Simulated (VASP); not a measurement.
A VASP 6.6.1 single-point calculation on K₃NaS₂

INCAR

```
NBANDS = 32
LWAVE = .FALSE.
ENCUT = 350
ISIF = 2
LASPH = .TRUE.
PREC = Accurate
EDIFF = 1E-7
SIGMA = 0.02
NELM = 77
METAGGA = MBJ
IBRION = -1
NSW = 0
LCHARG = .FALSE.
LREAL = .FALSE.
ISMEAR = -1
```

KPOINTS

```
KPOINTS created by Atomic Simulation Environment
0
Gamma
6 6 4
0 0 0
```

POSCAR

```
K  Na S
 1.0000000000000000
     4.8646137928202249    0.0000000000000000    0.0000000000000000
    -2.4323068964101124    4.2128791241824848    0.0000000000000000
     0.0000000000000000    0.0000000000000000    7.1475572469999999
 K   Na  S
   3   1   2
Cartesian
  2.4323068964101116  1.4042930413941614  5.3527211002695871
  2.4323068964101116  1.4042930413941614  1.7948361467304128
 -0.0000000000000001  2.8085860827883229  0.0000000000000000
  0.0000000000000000  0.0000000000000000  3.5737786234999995
 -0.0000000000000001  2.8085860827883229  3.5737786234999995
  0.0000000000000000  0.0000000000000000  0.0000000000000000
```

The recommended PBE PAW datasets give the neutral cell 46 valence electrons.

Command

```
mpirun -np 1 vasp_std
```

OSZICAR

```
N       E                     dE             d eps       ncg     rms          rms(c)
DAV:   1     0.550080583995E+03    0.55008E+03   -0.17742E+04  1344   0.104E+03
DAV:   2     0.248311760267E+03   -0.30177E+03   -0.28749E+03  1472   0.333E+02
DAV:   3     0.217775216972E+03   -0.30537E+02   -0.30275E+02  2064   0.906E+01
DAV:   4     0.215671242937E+03   -0.21040E+01   -0.20781E+01  2144   0.199E+01
DAV:   5     0.215595861553E+03   -0.75381E-01   -0.75367E-01  2008   0.307E+00    0.151E+01
DAV:   6     0.214599085260E+03   -0.99678E+00   -0.35601E+01  2008   0.399E+01    0.216E+01
DAV:   7     0.214568609496E+03   -0.30476E-01   -0.68332E+00  1648   0.149E+01    0.224E+01
DAV:   8     0.215563999510E+03    0.99539E+00   -0.10022E+00  1760   0.438E+00    0.226E+01
DAV:   9     0.215350006498E+03   -0.21399E+00   -0.13316E-01  1712   0.193E+00    0.242E+01
DAV:  10     0.214610616032E+03   -0.73939E+00   -0.13485E+00  1792   0.747E+00    0.186E+01
...
DAV:  69     0.220138796299E+03    0.22360E+00   -0.79839E-03  1600   0.528E-01    0.633E+00
DAV:  70     0.220497169169E+03    0.35837E+00   -0.13041E-02  1728   0.647E-01    0.473E+00
DAV:  71     0.221068716880E+03    0.57155E+00   -0.34876E-02  1616   0.102E+00    0.266E+00
DAV:  72     0.221336136743E+03    0.26742E+00   -0.35970E-02  1760   0.120E+00    0.291E+00
DAV:  73     0.221726975675E+03    0.39084E+00   -0.10585E-02  1856   0.657E-01    0.134E+00
DAV:  74     0.221947064716E+03    0.22009E+00   -0.13006E-02  1616   0.698E-01    0.837E-01
DAV:  75     0.222123828206E+03    0.17676E+00   -0.28953E-03  1888   0.356E-01    0.207E-01
DAV:  76     0.222177662138E+03    0.53834E-01   -0.10541E-03  1744   0.224E-01    0.122E-01
DAV:  77     0.222165739516E+03   -0.11923E-01   -0.14522E-04  1896   0.691E-02
   1 F= 0.22216574E+03 E0= 0.22216574E+03  d E =-.306949E-10
```

Standard output (part)

```
POSCAR found type information on POSCAR K NaS
 POSCAR found :  3 types and       6 ions
 LDA part: xc-table for (None), standard interpolation
 POSCAR, INCAR and KPOINTS ok, starting setup
 WAVECAR not read
 entering main loop
|     The electronic self-consistency was not achieved in the given           |
|     number of steps (NELM). The forces and other quantities evaluated       |
|     might not be reliable so examine the results carefully. If you find     |
|     spurious results, we suggest increasing NELM, if you were close to      |
|     convergence or switching to a different ALGO or adjusting the           |
|     density mixing parameters otherwise.                                    |
```

It didn't converge.

The run took about 6.6 min on one core of a shared host (Intel Xeon Platinum 8488C) and held 0.23 GiB at most.
